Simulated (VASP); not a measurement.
# The defect H_F in BaF2 (Fm-3m), part 8 of 11

Aim: the formation energy and local structure of the defect H_F in BaF2 (Fm-3m). The start is a computed cell from the Materials Project.

VASP 6.6.1, plane waves and PAW; the level of theory is named at each step.

So far. Step 8 (The defect cell, charge 0): The run ended after 9 ionic steps, 0.060 eV below its first step, once the forces on the free atoms met EDIFFG = -0.03. Step 8 (The defect cell, charge 0): The 4 first neighbours (Ba) lie 2.68 Å from the site in the perfect crystal and 2.69 Å on average from the atom on it after the relaxation (+0.4 %).

## (9) Partial density of one level, charge 0

Level of this step: PBEsol; plane waves and PAW (Ba_sv, F, H) (VASP).

Band 213 lies 2.52 eV above the host's valence-band top and is filled at this k-point; by the alignment of the summary it is the level farthest from both edges.

Input file INCAR:

```
SYSTEM = Ba18HF35
PREC = Normal
ENCUT = 400
EDIFF = 1E-05
NELM = 120
ISMEAR = 0
SIGMA = 0.05
LREAL = Auto
ALGO = Fast
GGA = PS
LWAVE = .FALSE.
LCHARG = .FALSE.
ISYM = 0
ISTART = 1
LPARD = .TRUE.
IBAND = 213
KPUSE = 1
LSEPB = .FALSE.
LSEPK = .FALSE.
NBANDS = 255
```

Input file POSCAR:

```
Ba18HF35
1.0
    0.0000000000      6.1787011194      6.1787011194
    9.2680516791      0.0000000000      9.2680516791
    9.2680516791      9.2680516791      0.0000000000
Ba F H
18 35 1
Direct
    0.9999410573      0.0001443829      0.9999450951
    0.9994640999      0.0009991339      0.3332183078
    0.9997971136      0.0001038539      0.6664703249
    0.9996918281      0.3336580789      0.0001433137
    0.0015303769      0.3336300459      0.3327898292
    0.9999571522      0.3332646459      0.6663588413
    0.9998568583      0.6668338114      0.9999963873
    0.9999576822      0.6670209851      0.3334944118
    0.0000152053      0.6666392185      0.6666035592
    0.4998452862      0.9998778479      0.0002458200
    0.5002520503      0.0000882453      0.3332574523
    0.5000523254      0.0000040323      0.6665140834
    0.5004190454      0.3332835028      0.9998422081
    0.4998452840      0.3334096206      0.3329088948
    0.4988709948      0.3327442020      0.6681779877
    0.4999375398      0.6666527930      0.0002621760
    0.4988661287      0.6681611580      0.3334218435
    0.5000423153      0.6665352282      0.6669318575
    0.1245053717      0.0836743060      0.0835178317
    0.3767303053      0.2494952077      0.2492724896
    0.1252746346      0.0838094224      0.4164047118
    0.3755047823      0.2503609621      0.5826797108
    0.1248998844      0.0833759656      0.7498192109
    0.3743533474      0.2493613939      0.9180560021
    0.1257181158      0.4171927794      0.0828082764
    0.3753156657      0.5830054111      0.2508593496
    0.1251527475      0.4170440026      0.4164524352
    0.3752176402      0.5826311496      0.5835870381
    0.1244856286      0.4164792780      0.7500213765
    0.3749864935      0.5833296833      0.9167781675
    0.1251986394      0.7500158058      0.0833625930
    0.3740260859      0.9179065130      0.2499173516
    0.1239826329      0.7508695874      0.4168501639
    0.3750540517      0.9167030873      0.5831579630
    0.1249373652      0.7501670515      0.7500518825
    0.3748151477      0.9167132838      0.9166256093
    0.6253189092      0.0831816538      0.0833430930
    0.8745064208      0.2514842482      0.2501894088
    0.6253722375      0.0837767569      0.4163540845
    0.8743108596      0.2502847610      0.5826909586
    0.6247472403      0.0826496737      0.7504880491
    0.8751816635      0.2500428599      0.9165306777
    0.6250060311      0.4169390438      0.0831913794
    0.8738568183      0.5835311798      0.2503137292
    0.8749746969      0.5832680270      0.5833663319
    0.6251059686      0.4164278053      0.7499495354
    0.8749879364      0.5833738408      0.9166486105
    0.6245266955      0.7501105128      0.0835777284
    0.8749244604      0.9169430748      0.2500153919
    0.6246909533      0.7501188193      0.4170525600
    0.8750500549      0.9167162525      0.5831511669
    0.6250252480      0.7499824861      0.7502322654
    0.8748065006      0.9168000556      0.9166324586
    0.6251659715      0.4170756121      0.4174830433
```

Input file KPOINTS:

```
Automatic mesh
0
Gamma
2 1 1
0 0 0
```

PAW data sets: Ba_sv, F and H (PBE family, release 64).

The WAVECAR or CHGCAR of an earlier step is read.

The run is started by

```
> mpirun -np 4 vasp_std
```

Log:

```text
[banner, memory and clock lines left out]
running    4 mpi-ranks, on    1 nodes
 distrk:  each k-point on    4 cores,    1 groups
 distr:  one band on    1 cores,    4 groups

 POSCAR found type information on POSCAR BaF H
 POSCAR found :  3 types and      54 ions
|                                                                             |
|               ----> ADVICE to this user running VASP <----                  |
|                                                                             |
|     You enforced a specific xc type in the INCAR file but a different       |
|     [... a line on the potential file left out ...]
|     I HOPE YOU KNOW WHAT YOU ARE DOING!                                     |
|                                                                             |

 LDA part: xc-table for (Slater+PW92), standard interpolation
|                                                                             |
|           W    W    AA    RRRRR   N    N  II  N    N   GGGG   !!!           |
|           W    W   A  A   R    R  NN   N  II  NN   N  G    G  !!!           |
|           W    W  A    A  R    R  N N  N  II  N N  N  G       !!!           |
|           W WW W  AAAAAA  RRRRR   N  N N  II  N  N N  G  GGG   !            |
|           WW  WW  A    A  R   R   N   NN  II  N   NN  G    G                |
|           W    W  A    A  R    R  N    N  II  N    N   GGGG   !!!           |
|                                                                             |
|     The number of bands has been changed from the values supplied in        |
|     The orbitals not found in the WAVECAR file will be initialized with     |
|     random numbers, which is usually adequate. For correlated               |
|     calculations, however, you should redo the groundstate calculation.     |
|     I found NBANDS = 255. Now, NBANDS = 256.                                |
|                                                                             |

 found WAVECAR, reading the header
  number of bands has changed, file:   255 present:   256
  trying to continue reading WAVECAR, but it might fail
 POSCAR, INCAR and KPOINTS ok, starting setup
 FFT: planning ... GRIDC
 FFT: planning ... GRID_SOFT
 FFT: planning ... GRID
 reading WAVECAR
 random initialization beyond band          255
 the WAVECAR file was read successfully
Calculating partial charge density.
NBMOD not found, set to   1
Use   1 KPOINTS:           1

*****************************************************
* Parameters from pardens
*****************************************************

NBMOD is set to   1
Selected bands:   213
Selected     1 kpoints to calculate charge density.
Selected k-points:     1
Calculating partial charge density only with a part of the kpoint set.
This may change the weights of the k-points.
So I hope you know, what you are doing.
k-point no.    1; bands inside the range    1
 213
Finished calculating partial charge density.
VASP will stop now.
```

Wall time 7.4 s (4 MPI ranks of Intel Xeon Platinum 8488C (Sapphire Rapids), shared host).

From OUTCAR (step 9):

```text
   k-points           NKPTS =      2   k-points in BZ     NKDIM =      2   number of bands    NBANDS=    256

   NELECT =     426.0000    total number of electrons

[... 4 parts as in an earlier step ...]

[... 2 further parts left out ...]
```

Partial charge density in the bc plane at fractional x = 0.625, through the centre, with atoms of F and H within 0.45 Å of it. It is the smooth field of the valence electrons, not physical close to the nuclei.

Ten steps, logarithmic in the rise over the least value, from '0' (0.0 Å⁻³) to '9' (1.0 Å⁻³), each cell a mean:
```
0000000000000000000000000000000000000
0000000000000000000000000000000000000
0000000000000000000000000000000000000
0000000000000000000000000000000000000
0000000000000000000000000000000000000
0000000000000000000000000000000000000
0000000000000000000000000000000000000
0000000000000000000000000000000000000
0000000000010000000000000000000000000
0000000000000000000000000000000000000
0000000000011111000000000000000000000
0000000000123443210000000000000000000
0000000000135677642100000000000000000
0000000000124689964210000000000000000
0000000000013578975320000000000000000
0000000000000245665320000000000000000
0000000000010012333210010000000000000
0000000000000000011100000000000000000
0000000000000000000000000000000000000
0000000000000000000000000000000000000
0000000000000000000000000000000000000
0000000000000000000000000000000000000
0000000000000000000000000000000000000
0000000000000000000000000000000000000
```
Columns run along b (13.1 Å), rows up along c (13.1 Å). Atoms in or near the plane, at fractional coordinates: F at (0.08, 0.08), F at (0.08, 0.42), F at (0.08, 0.75), F at (0.42, 0.08), F at (0.42, 0.75), F at (0.75, 0.08), F at (0.75, 0.42), F at (0.75, 0.75), H at (0.42, 0.42).

[end of part 8 of 11]

[Lines on the potential files, build, host, timing and source positions are cut from VASP's logs without a mark.]

[Logs are printed without paths, hosts, clocks, repeated set-up lines and the standing remarks that a program may print on its own settings, such as how far it seeks lower states.]

[Hosts, paths, dates, database ids (printed as entryN), source tags and the programs' standing remarks are cut or masked in the printed files.]

[In band tables of VASP the shares of atoms and orbitals are scaled to a sum of 1 inside the atoms' spheres.]

[Runs that stopped without an error message from VASP are left out.]
